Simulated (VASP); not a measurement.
# Ba2NF (R-3m) in VASP: notebook, part 3 of 3

VASP 6.6.1.

**7. Single point, r2SCAN**

This run uses another cell than the first one, of 23.94 Å³/atom.

The input, POSCAR:

```
Ba2NF
1.0
    2.0214762401      1.1670998514      6.7653561280
   -2.0214762401      1.1670998514      6.7653561280
    0.0000000000     -2.3341997027      6.7653561280
Ba N F
2 1 1
Direct
    0.7588630393      0.7588630393      0.7588630393
    0.2411369607      0.2411369607      0.2411369607
    0.5000000000      0.5000000000      0.5000000000
    0.0000000000      0.0000000000      0.0000000000
```

The input, INCAR.step1:

```
ALGO = Normal ; EDIFF = 1E-4
ENCUT = 520 ; GGA = PE
ISMEAR = 0 ; LASPH = True
LCHARG = False ; LREAL = False
LWAVE = True ; NBANDS = 24
NELM = 60 ; PREC = Accurate
SIGMA = 0.01
```

The input, INCAR.step2:

```
ALGO = Normal ; EDIFF = 1E-6
ENCUT = 520 ; ISIF = 2
ISMEAR = 0 ; ISTART = 1
LASPH = True ; LCHARG = False
LMIXTAU = True ; LREAL = False
LWAVE = False ; METAGGA = R2SCAN
NBANDS = 24 ; NELM = 60
PREC = Accurate ; SIGMA = 0.01
```

The input, KPOINTS:

```
k-points
0
Gamma
  6 6 6
```

Potentials or basis: VASP PAW PBE potentials, release 64 (Ba_sv, N, F).

Run with:

```bash
$ cat potpaw_PBE.64/Ba_sv/POTCAR potpaw_PBE.64/N/POTCAR potpaw_PBE.64/F/POTCAR > POTCAR
$ cp INCAR.step1 INCAR
$ mpirun -np 1 vasp_std > vasp.out
$ cp INCAR.step2 INCAR
$ mpirun -np 1 vasp_std > vasp.out
```

OUTCAR:

```text
EDIFF = 1E-6
   ENCUT = 520
   ISIF = 2
   ISMEAR = 0
   ISTART = 1
   LASPH = True
   LREAL = False
   METAGGA = R2SCAN
   NELM = 60
   PREC = Accurate

 ion  position               nearest neighbor table
   1  0.759  0.759  0.759-   3 2.78   3 2.78   3 2.78   4 2.99   4 2.99   4 2.99   2 3.82   2 3.82
                             2 3.82   2 4.41   2 4.41   2 4.41
   2  0.241  0.241  0.241-   3 2.78   3 2.78   3 2.78   4 2.99   4 2.99   4 2.99   1 3.82   1 3.82
                             1 3.82   1 4.41   1 4.41   1 4.41
   3  0.500  0.500  0.500-   2 2.78   1 2.78   2 2.78   2 2.78   1 2.78   1 2.78
   4  0.000  0.000  0.000-   1 2.99   2 2.99   1 2.99   1 2.99   2 2.99   2 2.99

  LATTYP: Found a trigonal (rhomboedric) cell.
 ALAT       =     7.1567123591
 COS(alpha) =     0.8404340755

  Lattice vectors:

 A1 = (   2.0214762401,   1.1670998514,   6.7653561280)
 A2 = (  -2.0214762401,   1.1670998514,   6.7653561280)
 A3 = (   0.0000000000,  -2.3341997027,   6.7653561280)

Analysis of symmetry for initial positions (statically):
=====================================================================
 Subroutine PRICEL returns:
 Original cell was already a primitive cell.

 Routine SETGRP: Setting up the symmetry group for a
 trigonal (rhombohedral) supercell.

 Subroutine GETGRP returns: Found 12 space group operations
 (whereof 12 operations were pure point group operations)
 out of a pool of 12 trial point group operations.

The static configuration has the point symmetry D_3d.

Analysis of symmetry for dynamics (positions and initial velocities):
=====================================================================
 Subroutine PRICEL returns:
 Original cell was already a primitive cell.

 Routine SETGRP: Setting up the symmetry group for a
 trigonal (rhombohedral) supercell.

 Subroutine GETGRP returns: Found 12 space group operations
 (whereof 12 operations were pure point group operations)
 out of a pool of 12 trial point group operations.

The dynamic configuration has the point symmetry D_3d.

 Subroutine INISYM returns: Found 12 space group operations
 (whereof 12 operations are pure point group operations),
 and found     1 'primitive' translations

----------------------------------------------------------------------------------------

                                     Primitive cell

  volume of cell :      95.7676

  direct lattice vectors                    reciprocal lattice vectors
     2.021476240  1.167099851  6.765356128     0.247343991  0.142804120  0.049270626
    -2.021476240  1.167099851  6.765356128    -0.247343991  0.142804120  0.049270626
     0.000000000 -2.334199703  6.765356128     0.000000000 -0.285608239  0.049270626

  length of vectors
     7.156712359  7.156712359  7.156712359     0.289826950  0.289826950  0.289826950

  position of ions in fractional coordinates (direct lattice)
     0.758863039  0.758863039  0.758863039
     0.241136961  0.241136961  0.241136961
     0.500000000  0.500000000  0.500000000
     0.000000000  0.000000000  0.000000000

  ion indices of the primitive-cell ions
   primitive index   ion index
[... 26 lines left out ...]
 Subroutine IBZKPT returns following result:
 ===========================================

 Found     32 irreducible k-points:

 Following reciprocal coordinates:
            Coordinates               Weight
  0.000000  0.000000  0.000000      1.000000
  0.166667 -0.000000  0.000000      6.000000
  0.333333  0.000000  0.000000      6.000000
  0.500000  0.000000  0.000000      3.000000
  0.166667  0.166667  0.000000      6.000000
  0.333333  0.166667  0.000000     12.000000
[... 16 lines left out ...]
  0.500000  0.500000  0.166667      6.000000
 -0.333333  0.500000  0.166667     12.000000
 [... further k-points ...]
   k-points           NKPTS =     32   k-points in BZ     NKDIM =     32   number of bands    NBANDS=     24
   number of dos      NEDOS =    301   number of ions     NIONS =      4
   total plane-waves  NPLWV = 157464
   dimension x,y,z NGX =    54 NGY =   54 NGZ =   54
   dimension x,y,z NGXF=   108 NGYF=  108 NGZF=  108
   ions per type =               2   1   1
   NGX,Y,Z   is equivalent  to a cutoff of  12.54, 12.54, 12.54 a.u.
   NGXF,Y,Z  is equivalent  to a cutoff of  25.09, 25.09, 25.09 a.u.
 SYSTEM =  unknown system
   PREC   = accura    normal or accurate (medium, high low for compatibility)
   ISTART =      1    job   : 0-new  1-cont  2-samecut
   ICHARG =      0    charge: 1-file 2-atom 10-const
   ISPIN  =      1    spin polarized calculation?
   LNONCOLLINEAR =      F non collinear calculations
   LSORBIT =      F    spin-orbit coupling
   LASPH  =      T    aspherical Exc in radial PAW
   ENCUT  =  520.0 eV  38.22 Ry    6.18 a.u.  13.31 13.31 13.31*2*pi/ulx,y,z
   NELM   =     60;   NELMIN=  2; NELMDL=  0     # of ELM steps
   EDIFF  = 0.1E-05   stopping-criterion for ELM
   LREAL  =      F    real-space projection
   EDIFFG = 0.1E-04   stopping-criterion for IOM
   NSW    =      0    number of steps for IOM
   IBRION =     -1    ionic relax: 0-MD 1-quasi-New 2-CG
   NFREE  =      0    steps in history (QN), initial steepest desc. (CG)
   ISIF   =      2    stress and relaxation
   ISYM   =      2    0-nonsym 1-usesym 2-fastsym
   POTIM  = 0.5000    time-step for ionic-motion
   TEBEG  =    0.0;   TEEND  =   0.0 temperature during run
   PSTRESS=    0.0 pullay stress
   NELECT =      32.0000    total number of electrons
   NUPDOWN=      -1.0000    fix difference up-down
   EMIN   =  10.00;   EMAX   =-10.00  energy-range for DOS
   EFERMI =   0.00;   METHOD = LEGACY
   ISMEAR =     0;   SIGMA  =   0.01  broadening in eV -4-tet -1-fermi 0-gaus
   EFERMI_NEDOS =   21; number of points for ismear=-14 and -15
   IALGO  =     38    algorithm
   IMIX   =      4    mixing-type and parameters
     AMIX     =   0.40;   BMIX     =  1.00
     AMIX_MAG =   1.60;   BMIX_MAG =  1.00
  volume/ion in A,a.u.               =      23.94       161.57
  Fermi-wavevector in a.u.,A,eV,Ry     =   1.136018  2.146763 17.558828  1.290537
  Thomas-Fermi vector in A             =   2.272723
   LORBIT       =      0    0 simple, 1 ext, 2 COOP (PROOUT), +10 PAW based schemes
   METAGGA = R2SCAN    functional components
   LHFCALC =     F    Hartree Fock is set to
   AEXX    =    0.0000 exact exchange contribution
   IVDW    =     0    specifies the selected vdW correction
   LEPSILON=     F    determine dielectric tensor
   LRPA    =     F    only Hartree local field effects (RPA)
 non-spin polarized calculation
 Gauss-broadening in eV      SIGMA  =   0.01
  energy-cutoff  :      520.00
  volume of cell :       95.77
 maximum number of plane-waves:      2612
 NGX is ok and might be reduce to    54
   NGX = 27   NGY = 27   NGZ = 27

 number of electron      32.0000003 magnetization

 Free energy of the ion-electron system (eV)
  ---------------------------------------------------
  ext. energy  EPLUGINS =         0.00000000
  ---------------------------------------------------
  free energy    TOTEN  =       -72.78848370 eV

  energy without entropy =      -72.78848370  energy(sigma->0) =      -72.78848370

 E-fermi :   2.4823     XC(G=0):  -9.5654

 val. band max:        2.3459063125   @ k =   0.5000   0.5000   0.0000
 cond. band min:       3.6354805493   @ k =   0.5000   0.5000   0.0000
 fundamental gap:      1.2895742368
 Fermi energy:         2.4822532577

 k-point     1 :       0.0000    0.0000    0.0000
  band No.  band energies     occupation
      1     -25.5667      2.00000
      2     -25.3581      2.00000
      3     -22.4927      2.00000
      4     -11.5651      2.00000
      5      -9.9071      2.00000
      6      -9.9071      2.00000
[... 637 lines left out ...]
     23       9.4104      0.00000
     24       9.7597      0.00000

 [... further k-points ...]

------------------------ aborting loop because EDIFF is reached ----------------------------------------

  FORCE on cell =-STRESS in cart. coord.  units (eV):
  Direction    XX          YY          ZZ          XY          YZ          ZX
  --------------------------------------------------------------------------------------
  -------------------------------------------------------------------------------------
  Total       -0.5628734     -0.5628734     -0.5304269      0.0000000     -0.0000000      0.0000000
  in kB       -9.4167872     -9.4167872     -8.8739613      0.0000000     -0.0000000      0.0000000
  external PRESSURE =      -9.2358452 kB  Pullay stress =       0.0000000 kB

 VOLUME and BASIS-vectors are now :
 -----------------------------------------------------------------------------
  energy-cutoff  :      520.00
  volume of cell :       95.77
      direct lattice vectors                 reciprocal lattice vectors
     2.021476240  1.167099851  6.765356128     0.247343991  0.142804120  0.049270626
    -2.021476240  1.167099851  6.765356128    -0.247343991  0.142804120  0.049270626
     0.000000000 -2.334199703  6.765356128     0.000000000 -0.285608239  0.049270626

 POSITION                                       TOTAL-FORCE (eV/Angst)
 -----------------------------------------------------------------------------------
      0.00000      0.00000     15.40194        -0.000000     -0.000000     -0.141361
      0.00000      0.00000      4.89413        -0.000000      0.000000      0.141361
      0.00000      0.00000     10.14803         0.000000      0.000000     -0.000000
      0.00000      0.00000      0.00000        -0.000000      0.000000     -0.000000
 -----------------------------------------------------------------------------------
    total drift:                               -0.000000     -0.000000     -0.000000

  FREE ENERGIE OF THE ION-ELECTRON SYSTEM (eV)
  ---------------------------------------------------
  free  energy   TOTEN  =       -72.7884836960 eV

  energy  without entropy=      -72.7884836960  energy(sigma->0) =      -72.78848370
```

Run time: 10 min. Hardware: 1 thread of AMD EPYC 9R45 (Zen 5), shared host; peak memory 0.45 GiB.

What came out:

```yaml
Free_energy: -72.7885 eV
Pressure: -0.9 GPa
Largest_force: 0.141 eV/Å
Band_gap_on_the_k_mesh: 1.29 eV
```

Forces on the atoms (eV/Å):
```
Ba   0.000  0.000 -0.141
Ba   0.000  0.000  0.141
N    0.000  0.000  0.000
F    0.000  0.000  0.000
```

Levels at points of the mesh, in eV from the valence-band top:
| k point | band 13 | band 14 | band 15 | band 16 | band 17 | band 18 | band 19 | band 20 |
| --- | --- | --- | --- | --- | --- | --- | --- | --- |
| (0.00, 0.00, 0.00) | -5.32 | -1.07 | -0.40 | -0.40 | 2.01 | 3.69 | 3.85 | 3.85 |
| (0.50, 0.00, 0.00) | -5.29 | -0.72 | -0.17 | -0.05 | 2.19 | 3.36 | 4.35 | 5.00 |
| (0.50, 0.50, 0.00) | -5.34 | -0.71 | -0.15 | 0.00 | 1.29 | 3.98 | 4.36 | 5.80 |
| (0.50, 0.50, 0.50) | -5.31 | -1.22 | -0.46 | -0.46 | 3.05 | 3.12 | 4.37 | 4.37 |

Caveat: the PAW data sets were made with another functional, which shifts forces and pressure a little; spin-orbit coupling is left out, which moves the levels of the heavy elements. A k mesh can miss the band edges.

**8. The runs side by side**

| cell | gap on the mesh (eV) | pressure (GPa) | largest force (eV/Å) |
| --- | --- | --- | --- |
| a = 6.716 Å, angles 33.6°, 4 atoms, atomic positions A | 0.91 | 8.9 | 0.18 |
| a = 6.832 Å, angles 33.4°, 4 atoms, atomic positions B | 1.02 | 5.6 | 0.17 |
| a = 6.922 Å, angles 33.2°, 4 atoms, atomic positions C | 1.10 | 3.4 | 0.16 |
| a = 7.027 Å, angles 33.0°, 4 atoms, atomic positions D | 1.19 | 1.3 | 0.15 |
| a = 7.157 Å, angles 32.8°, 4 atoms, atomic positions E | 1.29 | -0.9 | 0.14 |

Alike in all rows: task single point; level r2SCAN; potentials or basis VASP PAW PBE potentials, release 64 (Ba_sv, N, F); no spin polarisation; k mesh 6 × 6 × 6; cutoff (eV) 520; smearing gaussian 0.01 eV.

Caveats: the PAW data sets were made with another functional, which shifts forces and pressure a little; spin-orbit coupling is left out, which moves the levels of the heavy elements; the cell stands under pressure (at least some runs).

Total energies depend on the potentials used, so only differences within one code and one set of settings carry meaning.
